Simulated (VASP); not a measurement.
# Gap, carriers and strain in NaCl, part 3 of 6

The runs below take NaCl at its given cell and follow the band edges through several levels. The start is a computed cell from the Materials Project.

VASP 6.6.1, plane waves and PAW; the level of theory is named at each step.

So far, least gap on mesh and path (eV): step 3 (bands on a dense mesh, PBEsol) 3.83; step 5 (bands with spin-orbit coupling, PBEsol, spin-orbit coupling) 3.83.

### 7. Dielectric tensor, Born charges and zone-centre modes

This step: PBEsol; plane waves and PAW (Na_pv, Cl) (VASP 6.6.1).

Perturbation theory gives the screening, the Born charges and the zone-centre modes; it wants a tight threshold.

File INCAR:

```
SYSTEM = NaCl
PREC = Accurate
ENCUT = 400
EDIFF = 1E-08
NELM = 100
ISMEAR = 0
SIGMA = 0.02
LREAL = .FALSE.
ALGO = Normal
GGA = PS
NBANDS = 13
LORBIT = 11
LWAVE = .FALSE.
LCHARG = .FALSE.
KPAR = 4
IBRION = 8
LEPSILON = .TRUE.
```

File POSCAR:

```
NaCl
1.0
    3.5021900000      0.0000000000      0.0000000000
    0.0000000000      3.5021900000      0.0000000000
    0.0000000000      0.0000000000      3.5021900000
Na Cl
1 1
Direct
    0.0000000000      0.0000000000      0.0000000000
    0.5000000000      0.5000000000      0.5000000000
```

File KPOINTS:

```
Automatic mesh
0
Gamma
12 12 12
0 0 0
```

PAW data sets: Na_pv and Cl (PBE family, release 64).

The run is started by

```bash
> mpirun -np 4 vasp_std
```

The program printed:

```text
[... set-up lines as in an earlier step ...]
 entering main loop
       N       E                     dE             d eps       ncg     rms          rms(c)
DAV:   1     0.870148994068E+02    0.87015E+02   -0.63232E+03  2221   0.921E+02
DAV:   2    -0.718278221304E-01   -0.87087E+02   -0.79662E+02  2431   0.242E+02
DAV:   3    -0.682958377018E+01   -0.67578E+01   -0.67187E+01  2774   0.679E+01
DAV:   4    -0.693545872082E+01   -0.10587E+00   -0.10583E+00  2394   0.934E+00
DAV:   5    -0.693782903395E+01   -0.23703E-02   -0.23702E-02  2729   0.139E+00    0.212E+00
DAV:   6    -0.674993898659E+01    0.18789E+00   -0.26846E-01  2709   0.386E+00    0.142E+00
DAV:   7    -0.672414347099E+01    0.25796E-01   -0.74925E-02  2991   0.193E+00    0.950E-01
DAV:   8    -0.672311936748E+01    0.10241E-02   -0.87565E-03  2324   0.935E-01    0.350E-01
DAV:   9    -0.672294482254E+01    0.17454E-03   -0.36947E-04  2584   0.150E-01    0.190E-01
DAV:  10    -0.672296696824E+01   -0.22146E-04   -0.22129E-04  2389   0.918E-02    0.233E-02
DAV:  11    -0.672296371392E+01    0.32543E-05   -0.12522E-05  2544   0.274E-02    0.609E-03
DAV:  12    -0.672296377579E+01   -0.61867E-07   -0.10075E-06  2399   0.692E-03    0.537E-03
DAV:  13    -0.672296396906E+01   -0.19328E-06   -0.74987E-08  2634   0.181E-03    0.223E-04
DAV:  14    -0.672296395962E+01    0.94421E-08   -0.21154E-09  1507   0.589E-04
   1 F= -.67229640E+01 E0= -.67229640E+01  d E =-.324176E-17
 Linear response reoptimize wavefunctions to high precision
DAV:   1    -0.672296395923E+01    0.38858E-09   -0.17330E-10  1782   0.144E-04
DAV:   2    -0.672296395924E+01   -0.59117E-11   -0.22458E-11  1302   0.595E-05
 Linear response G [H, r] |phi>, progress :
  Direction:   1
       N       E                     dE             d eps       ncg     rms
RMM:   1    -0.398450872844E+02   -0.39845E+02   -0.20872E+02  4139   0.105E+02
RMM:   2    -0.402308272588E+02   -0.38574E+00   -0.49725E+00  4415   0.181E+01
RMM:   3    -0.402792370472E+02   -0.48410E-01   -0.20451E-01  4366   0.350E+00
RMM:   4    -0.402806323553E+02   -0.13953E-02   -0.93280E-03  4301   0.719E-01
RMM:   5    -0.402809021491E+02   -0.26979E-03   -0.77104E-04  4416   0.194E-01
RMM:   6    -0.402809142007E+02   -0.12052E-04   -0.24355E-05  4405   0.513E-02
RMM:   7    -0.402809179291E+02   -0.37284E-05   -0.36960E-06  4491   0.175E-02
RMM:   8    -0.402809182737E+02   -0.34463E-06    0.56673E-06  4314   0.755E-03
RMM:   9    -0.402809186584E+02   -0.38473E-06   -0.28288E-07  4017   0.324E-03
RMM:  10    -0.402809182802E+02    0.37822E-06    0.11176E-05  3607   0.164E-03
RMM:  11    -0.402809190584E+02   -0.77818E-06   -0.18878E-05  3106   0.111E-03
RMM:  12    -0.402809187734E+02    0.28503E-06   -0.12515E-05  2668   0.932E-04
RMM:  13    -0.402809185569E+02    0.21642E-06   -0.48103E-05  2426   0.858E-04
RMM:  14    -0.402809185107E+02    0.46247E-07   -0.40858E-05  2188   0.841E-04
RMM:  15    -0.402809185105E+02    0.19141E-09   -0.50493E-05  1984   0.830E-04
RMM:  16    -0.402809185954E+02   -0.84857E-07   -0.31074E-05  1892   0.830E-04
 Linear response G [H, r] |phi>, progress :
  Direction:   2
       N       E                     dE             d eps       ncg     rms
RMM:   1    -0.413085965332E+02   -0.41309E+02   -0.22592E+02  3980   0.107E+02
RMM:   2    -0.428557201307E+02   -0.15471E+01   -0.48159E+00  4470   0.184E+01
RMM:   3    -0.429420210710E+02   -0.86301E-01   -0.24639E-01  4410   0.367E+00
RMM:   4    -0.429437391962E+02   -0.17181E-02   -0.86089E-03  4321   0.788E-01
RMM:   5    -0.429441444065E+02   -0.40521E-03   -0.11883E-03  4452   0.222E-01
RMM:   6    -0.429441604278E+02   -0.16021E-04   -0.41107E-05  4440   0.605E-02
RMM:   7    -0.429441675508E+02   -0.71230E-05   -0.30626E-05  4522   0.203E-02
RMM:   8    -0.429441678787E+02   -0.32788E-06   -0.16449E-05  4360   0.845E-03
RMM:   9    -0.429441683712E+02   -0.49249E-06   -0.18826E-05  4064   0.316E-03
RMM:  10    -0.429441674367E+02    0.93447E-06   -0.25671E-05  3671   0.173E-03
RMM:  11    -0.429441690872E+02   -0.16505E-05    0.65508E-05  3129   0.107E-03
RMM:  12    -0.429441673326E+02    0.17546E-05    0.65320E-05  2687   0.866E-04
RMM:  13    -0.429441673468E+02   -0.14127E-07    0.93023E-05  2436   0.799E-04
RMM:  14    -0.429441673356E+02    0.11154E-07    0.58551E-05  2200   0.777E-04
RMM:  15    -0.429441677996E+02   -0.46397E-06    0.31343E-05  2068   0.771E-04
RMM:  16    -0.429441679904E+02   -0.19087E-06    0.24664E-06  1961   0.767E-04
 Linear response G [H, r] |phi>, progress :
  Direction:   3
       N       E                     dE             d eps       ncg     rms
RMM:   1    -0.456475833862E+02   -0.45648E+02   -0.26428E+02  3795   0.106E+02
RMM:   2    -0.480371078337E+02   -0.23895E+01   -0.41247E+00  4320   0.185E+01
RMM:   3    -0.481170801700E+02   -0.79972E-01   -0.23479E-01  4407   0.354E+00
RMM:   4    -0.481195285977E+02   -0.24484E-02   -0.71494E-03  4268   0.796E-01
RMM:   5    -0.481200376197E+02   -0.50902E-03   -0.12571E-03  4447   0.231E-01
RMM:   6    -0.481200657072E+02   -0.28088E-04   -0.52975E-05  4442   0.720E-02
RMM:   7    -0.481200760108E+02   -0.10304E-04   -0.27029E-05  4474   0.248E-02
RMM:   8    -0.481200764173E+02   -0.40653E-06   -0.86597E-06  4279   0.101E-02
RMM:   9    -0.481200768208E+02   -0.40347E-06   -0.67721E-06  3969   0.353E-03
RMM:  10    -0.481200766414E+02    0.17940E-06   -0.11006E-05  3494   0.194E-03
RMM:  11    -0.481200763050E+02    0.33637E-06    0.28796E-06  2868   0.111E-03
RMM:  12    -0.481200763361E+02   -0.31040E-07   -0.13095E-05  2425   0.858E-04
RMM:  13    -0.481200762755E+02    0.60556E-07    0.59183E-06  2239   0.760E-04
RMM:  14    -0.481200763218E+02   -0.46280E-07   -0.89300E-06  2087   0.731E-04
RMM:  15    -0.481200764134E+02   -0.91649E-07    0.26627E-06  1967   0.717E-04
RMM:  16    -0.481200767360E+02   -0.32254E-06   -0.15489E-05  1899   0.716E-04
 Linear response to external field (no local field effect), progress :
  Direction:   1
       N       E                     dE             d eps       ncg     rms          rms(c)
RMM:   1    -0.177991413186E+00   -0.17799E+00   -0.40589E-01  3276   0.416E+00
RMM:   2    -0.196251389229E+00   -0.18260E-01   -0.15035E-02  4593   0.799E-01
RMM:   3    -0.196278562054E+00   -0.27173E-04   -0.12045E-04  4287   0.820E-02
RMM:   4    -0.196279271376E+00   -0.70932E-06   -0.62642E-06  4323   0.189E-02
RMM:   5    -0.196279327939E+00   -0.56562E-07   -0.22968E-07  4420   0.373E-03
RMM:   6    -0.196279330701E+00   -0.27624E-08   -0.18897E-08  4328   0.105E-03
 change of polarisation eV/A/(eV/A) component  1 :     0.393    -0.038    -0.021
 dielectric tensor                  component  1 :     2.654    -0.161    -0.088
[...]
change of polarisation eV/A/(eV/A) component  2 :    -0.038     0.458    -0.022
 dielectric tensor                  component  2 :    -0.161     2.928    -0.094
 Linear response to external field (no local field effect), progress :
  Direction:   3
       N       E                     dE             d eps       ncg     rms          rms(c)
RMM:   1    -0.257268768853E+00   -0.25727E+00   -0.64019E-01  3192   0.441E+00
RMM:   2    -0.304338853744E+00   -0.47070E-01   -0.24049E-02  4393   0.870E-01
RMM:   3    -0.304488870582E+00   -0.15002E-03   -0.26648E-04  4298   0.986E-02
RMM:   4    -0.304490067427E+00   -0.11968E-05   -0.11485E-05  4324   0.224E-02
RMM:   5    -0.304490158956E+00   -0.91529E-07   -0.34673E-07  4331   0.393E-03
RMM:   6    -0.304490163523E+00   -0.45668E-08   -0.27191E-08  4261   0.111E-03
 change of polarisation eV/A/(eV/A) component  3 :    -0.021    -0.022     0.609
 dielectric tensor                  component  3 :    -0.088    -0.094     3.565
 Linear response to external field, progress :
  Direction:   1
       N       E                     dE             d eps       ncg     rms          rms(c)
RMM:   1    -0.212562363572E+00   -0.21256E+00   -0.50409E-01  7562   0.424E+00
RMM:   2    -0.243106411524E+00   -0.30544E-01   -0.18260E-02 10493   0.822E-01    0.107E+00
RMM:   3    -0.216033962161E+00    0.27072E-01   -0.34871E-02  9581   0.747E-01    0.515E-01
RMM:   4    -0.221597503649E+00   -0.55635E-02   -0.17586E-02  9471   0.588E-01    0.174E-01
RMM:   5    -0.231111974996E+00   -0.95145E-02   -0.80067E-04  9458   0.225E-01    0.402E-02
RMM:   6    -0.231007937898E+00    0.10404E-03   -0.34727E-05 10303   0.402E-02    0.241E-02
RMM:   7    -0.231519387711E+00   -0.51145E-03   -0.18479E-05  8674   0.262E-02    0.456E-03
RMM:   8    -0.231621387180E+00   -0.10200E-03   -0.17583E-06  9981   0.851E-03    0.929E-04
RMM:   9    -0.231616115172E+00    0.52720E-05   -0.68869E-08 10325   0.215E-03    0.255E-04
RMM:  10    -0.231614279701E+00    0.18355E-05    0.91546E-09 10234   0.663E-04    0.233E-05
RMM:  11    -0.231614326839E+00   -0.47138E-07    0.21215E-08  9025   0.206E-04    0.213E-05
RMM:  12    -0.231613982941E+00    0.34390E-06    0.36138E-09  5993   0.947E-05    0.615E-06
 change of polarisation eV/A/(eV/A) component  1 :     0.415    -0.028    -0.025
 dielectric tensor                  component  1 :     2.748    -0.120    -0.106
 Linear response to external field, progress :
  Direction:   2
       N       E                     dE             d eps       ncg     rms          rms(c)
RMM:   1    -0.212552157050E+00   -0.21255E+00   -0.50399E-01  7561   0.424E+00
RMM:   2    -0.243106340168E+00   -0.30554E-01   -0.18266E-02 10492   0.822E-01    0.107E+00
RMM:   3    -0.216034427607E+00    0.27072E-01   -0.34895E-02  9584   0.747E-01    0.515E-01
RMM:   4    -0.221597627807E+00   -0.55632E-02   -0.17593E-02  9469   0.588E-01    0.174E-01
RMM:   5    -0.231110290693E+00   -0.95127E-02   -0.79954E-04  9459   0.225E-01    0.402E-02
RMM:   6    -0.231007202010E+00    0.10309E-03   -0.34571E-05 10306   0.401E-02    0.241E-02
RMM:   7    -0.231520466102E+00   -0.51326E-03   -0.18172E-05  8668   0.260E-02    0.447E-03
RMM:   8    -0.231621153802E+00   -0.10069E-03   -0.16975E-06  9987   0.843E-03    0.925E-04
RMM:   9    -0.231616265625E+00    0.48882E-05   -0.75977E-08 10311   0.213E-03    0.257E-04
RMM:  10    -0.231614280558E+00    0.19851E-05   -0.37343E-08 10254   0.659E-04    0.232E-05
RMM:  11    -0.231614319086E+00   -0.38528E-07   -0.72936E-08  9016   0.206E-04    0.200E-05
RMM:  12    -0.231613976414E+00    0.34267E-06   -0.81843E-09  5958   0.948E-05    0.599E-06
 change of polarisation eV/A/(eV/A) component  2 :    -0.029     0.415    -0.025
 dielectric tensor                  component  2 :    -0.121     2.748    -0.105
 Linear response to external field, progress :
  Direction:   3
       N       E                     dE             d eps       ncg     rms          rms(c)
RMM:   1    -0.212562751527E+00   -0.21256E+00   -0.50410E-01  7565   0.424E+00
RMM:   2    -0.243106376646E+00   -0.30544E-01   -0.18266E-02 10495   0.822E-01    0.107E+00
RMM:   3    -0.216034319016E+00    0.27072E-01   -0.34872E-02  9585   0.747E-01    0.515E-01
RMM:   4    -0.221598091699E+00   -0.55638E-02   -0.17592E-02  9471   0.588E-01    0.174E-01
RMM:   5    -0.231110239132E+00   -0.95121E-02   -0.80002E-04  9460   0.225E-01    0.402E-02
RMM:   6    -0.231007140240E+00    0.10310E-03   -0.34695E-05 10298   0.402E-02    0.241E-02
RMM:   7    -0.231520058174E+00   -0.51292E-03   -0.18337E-05  8676   0.261E-02    0.451E-03
RMM:   8    -0.231621194868E+00   -0.10114E-03   -0.17287E-06  9991   0.846E-03    0.927E-04
RMM:   9    -0.231616197943E+00    0.49969E-05   -0.84121E-08 10325   0.213E-03    0.255E-04
RMM:  10    -0.231614273225E+00    0.19247E-05   -0.34067E-08 10257   0.659E-04    0.230E-05
RMM:  11    -0.231614308732E+00   -0.35507E-07    0.37078E-08  8981   0.207E-04    0.201E-05
RMM:  12    -0.231613967938E+00    0.34079E-06    0.57988E-09  5945   0.949E-05    0.593E-06
 change of polarisation eV/A/(eV/A) component  3 :    -0.026    -0.028     0.415
 dielectric tensor                  component  3 :    -0.108    -0.118     2.748
 Linear response DOF=           2
 Linear response progress:
  Degree of freedom:   1/  2
       N       E                     dE             d eps       ncg     rms          rms(c)
RMM:   1    -0.158502805207E+00   -0.15850E+00   -0.38238E-01  5639   0.539E+00
RMM:   2    -0.162183791268E+00   -0.36810E-02   -0.19332E-02  8192   0.988E-01    0.226E-02
RMM:   3    -0.162322960963E+00   -0.13917E-03   -0.43748E-04  9314   0.152E-01    0.108E-02
RMM:   4    -0.162379406801E+00   -0.56446E-04   -0.27891E-05 10149   0.414E-02    0.275E-03
RMM:   5    -0.162390436055E+00   -0.11029E-04   -0.17824E-06 10481   0.110E-02    0.144E-03
RMM:   6    -0.162403679658E+00   -0.13244E-04   -0.21742E-07 10063   0.360E-03    0.355E-04
RMM:   7    -0.162404802058E+00   -0.11224E-05   -0.47443E-08 10840   0.133E-03    0.260E-04
RMM:   8    -0.162406009692E+00   -0.12076E-05   -0.12100E-08 10254   0.574E-04    0.243E-05
RMM:   9    -0.162406086061E+00   -0.76369E-07    0.69140E-09 11160   0.238E-04    0.215E-05
RMM:  10    -0.162406106868E+00   -0.20807E-07    0.11550E-08 10827   0.130E-04    0.114E-05
RMM:  11    -0.162406079006E+00    0.27862E-07    0.18605E-08 11181   0.800E-05    0.514E-06
RMM:  12    -0.162406083426E+00   -0.44203E-08    0.82468E-09 10326   0.540E-05    0.494E-06
 first order change of Fermi-energy   0.69247E-04
 force on displaced ion       1 direction 1 :  -0.274   0.000  -0.000
 Born effective charge ion    1 direction 1 :   1.188   0.000   0.000
 Linear response progress:
  Degree of freedom:   2/  2
       N       E                     dE             d eps       ncg     rms          rms(c)
RMM:   1    -0.190085421448E+00   -0.19009E+00    0.22681E-02 10227   0.225E+00
RMM:   2    -0.191015896156E+00   -0.93047E-03   -0.35691E-03  9709   0.453E-01    0.564E-02
RMM:   3    -0.191586890186E+00   -0.57099E-03   -0.20960E-04  9522   0.108E-01    0.264E-02
RMM:   4    -0.192096382914E+00   -0.50949E-03   -0.48227E-05  8732   0.510E-02    0.107E-02
RMM:   5    -0.192132941482E+00   -0.36559E-04   -0.64523E-06  9416   0.197E-02    0.437E-03
RMM:   6    -0.192118410421E+00    0.14531E-04   -0.42747E-07  9991   0.558E-03    0.273E-03
RMM:   7    -0.192118112976E+00    0.29745E-06   -0.14006E-07  8833   0.257E-03    0.791E-04
RMM:   8    -0.192114725430E+00    0.33875E-05   -0.18187E-08  9549   0.806E-04    0.331E-04
RMM:   9    -0.192111998990E+00    0.27264E-05   -0.66792E-08  9697   0.409E-04    0.941E-05
RMM:  10    -0.192111865905E+00    0.13308E-06   -0.64530E-07  9845   0.139E-04    0.219E-05
RMM:  11    -0.192112053238E+00   -0.18733E-06   -0.59007E-08 10362   0.617E-05    0.137E-05
RMM:  12    -0.192112051239E+00    0.19992E-08    0.30481E-08 10038   0.366E-05    0.173E-06
 first order change of Fermi-energy   0.30990E-03
 force on displaced ion       2 direction 1 :  -0.305   0.000  -0.000
 Born effective charge ion    2 direction 1 :  -1.188   0.000   0.000
 Born effective charges drift removed
 Linear response finished
```

Run time: 1.9 min. Hardware: 4 MPI ranks of AMD EPYC 9R14 (Zen 4), shared host; peak memory 1.1 GiB.

From OUTCAR (step 7):

```text
   k-points           NKPTS =     84   k-points in BZ     NKDIM =     84   number of bands    NBANDS=     13

   NELECT =      14.0000    total number of electrons

  Total       -0.3763938     -0.3763938     -0.3763938     -0.0000000     -0.0000000      0.0000000
  in kB      -14.0389286    -14.0389286    -14.0389286     -0.0000000     -0.0000000      0.0000000
  external PRESSURE =     -14.0389286 kB  Pullay stress =       0.0000000 kB

 POSITION                                       TOTAL-FORCE (eV/Angst)
 -----------------------------------------------------------------------------------
      0.00000      0.00000      0.00000         0.000000      0.000000      0.000000
      1.75110      1.75110      1.75110         0.000000      0.000000      0.000000
 -----------------------------------------------------------------------------------
    total drift:                               -0.000000     -0.000000     -0.000000

 MACROSCOPIC STATIC DIELECTRIC TENSOR (including local field effects in DFT)
 ------------------------------------------------------
           2.748000     0.000000    -0.000000
           0.000000     2.748000    -0.000000
           0.000000     0.000000     2.748000
 ------------------------------------------------------

 PIEZOELECTRIC TENSOR (including local field effects)  for field in x, y, z        (C/m^2)
          XX          YY          ZZ          XY          YZ          ZX
  --------------------------------------------------------------------------------
  x     0.00000     0.00000     0.00000     0.00000     0.00000     0.00000
  y     0.00000     0.00000     0.00000     0.00000     0.00000     0.00000
  z     0.00000     0.00000     0.00000     0.00000     0.00000     0.00000

 BORN EFFECTIVE CHARGES (including local field effects) (in |e|, cummulative output)
 ---------------------------------------------------------------------------------
 ion    1
    1     1.18813    -0.00000     0.00000
    2    -0.00000     1.18813     0.00000
    3     0.00000     0.00000     1.18813
 ion    2
    1    -1.18813     0.00000    -0.00000
    2     0.00000    -1.18813    -0.00000
    3     0.00000    -0.00000    -1.18813

 Eigenvectors and eigenvalues of the dynamical matrix
 ----------------------------------------------------

   1 f  =    2.239255 THz    14.069651 2PiTHz   74.693492 cm-1     9.260809 meV
             X         Y         Z           dx          dy          dz
      0.000000  0.000000  0.000000    -0.000000   -0.000000   -0.761819
      1.751095  1.751095  1.751095    -0.000000   -0.000000    0.647790

   2 f  =    2.239255 THz    14.069651 2PiTHz   74.693492 cm-1     9.260809 meV
             X         Y         Z           dx          dy          dz
      0.000000  0.000000  0.000000     0.000000   -0.761819    0.000000
      1.751095  1.751095  1.751095     0.000000    0.647790    0.000000

   3 f  =    2.239255 THz    14.069651 2PiTHz   74.693492 cm-1     9.260809 meV
             X         Y         Z           dx          dy          dz
      0.000000  0.000000  0.000000     0.761819    0.000000   -0.000000
      1.751095  1.751095  1.751095    -0.647790   -0.000000    0.000000

   4 f/i=    0.059874 THz     0.376201 2PiTHz    1.997189 cm-1     0.247620 meV
             X         Y         Z           dx          dy          dz
      0.000000  0.000000  0.000000    -0.021631   -0.059467   -0.644692
      1.751095  1.751095  1.751095    -0.025439   -0.069934   -0.758176

   5 f/i=    0.059874 THz     0.376201 2PiTHz    1.997189 cm-1     0.247620 meV
             X         Y         Z           dx          dy          dz
      0.000000  0.000000  0.000000     0.009453   -0.645012    0.059179
      1.751095  1.751095  1.751095     0.011117   -0.758552    0.069596

   6 f/i=    0.059874 THz     0.376201 2PiTHz    1.997189 cm-1     0.247620 meV
             X         Y         Z           dx          dy          dz
      0.000000  0.000000  0.000000    -0.647360   -0.007432    0.022406
      1.751095  1.751095  1.751095    -0.761313   -0.008740    0.026351

 MACROSCOPIC STATIC DIELECTRIC TENSOR IONIC CONTRIBUTION
 ------------------------------------------------------
          20.527656    -0.000000     0.000000
          -0.000000    20.527656     0.000000
           0.000000     0.000000    20.527656
 ------------------------------------------------------

 ELASTIC MODULI CONTR FROM IONIC RELAXATION (kBar)
 Direction    XX          YY          ZZ          XY          YZ          ZX
 --------------------------------------------------------------------------------
 XX           0.0000      0.0000      0.0000      0.0000      0.0000      0.0000
 YY           0.0000      0.0000      0.0000      0.0000      0.0000      0.0000
 ZZ           0.0000      0.0000      0.0000      0.0000      0.0000      0.0000
 XY           0.0000      0.0000      0.0000      0.0000      0.0000      0.0000
 YZ           0.0000      0.0000      0.0000      0.0000      0.0000      0.0000
 ZX           0.0000      0.0000      0.0000      0.0000      0.0000      0.0000
 --------------------------------------------------------------------------------

 PIEZOELECTRIC TENSOR IONIC CONTR  for field in x, y, z        (C/m^2)
          XX          YY          ZZ          XY          YZ          ZX
  --------------------------------------------------------------------------------
  x     0.00000     0.00000     0.00000     0.00000     0.00000     0.00000
  y     0.00000     0.00000     0.00000     0.00000     0.00000     0.00000
  z     0.00000     0.00000     0.00000     0.00000     0.00000     0.00000

[... 7 parts as in an earlier step ...]

[... 3 further parts left out ...]
```

Energies printed during the response cycles are not total energies of the cell.

Numbers from this step:

| Item | Value |
| --- | --- |
| bands | 13 |
| irreducible k points | 84 |
| pressure of the cell | -1.404 GPa |
| largest force of the cell | 0 eV/Å |
| Fermi energy | 0.4801 eV |
| gap on the k-mesh | 3.834 eV |

Electronic dielectric tensor with local fields:

```
2.75 0.00 0.00
0.00 2.75 0.00
0.00 0.00 2.75
```

Ionic part of the static dielectric tensor:

```
20.53  0.00  0.00
 0.00 20.53  0.00
 0.00  0.00 20.53
```

(Continued in part 4 of 6.)

[Lines on the potential files, build, host, timing and source positions are cut from VASP's logs without a mark.]

[Logs are printed without paths, hosts, clocks, repeated set-up lines and the standing remarks that a program may print on its own settings, such as how far it seeks lower states.]

[Hosts, paths, dates, database ids (printed as entryN), source tags and the programs' standing remarks are cut or masked in the printed files.]

[In band tables of VASP the shares of atoms and orbitals are scaled to a sum of 1 inside the atoms' spheres.]
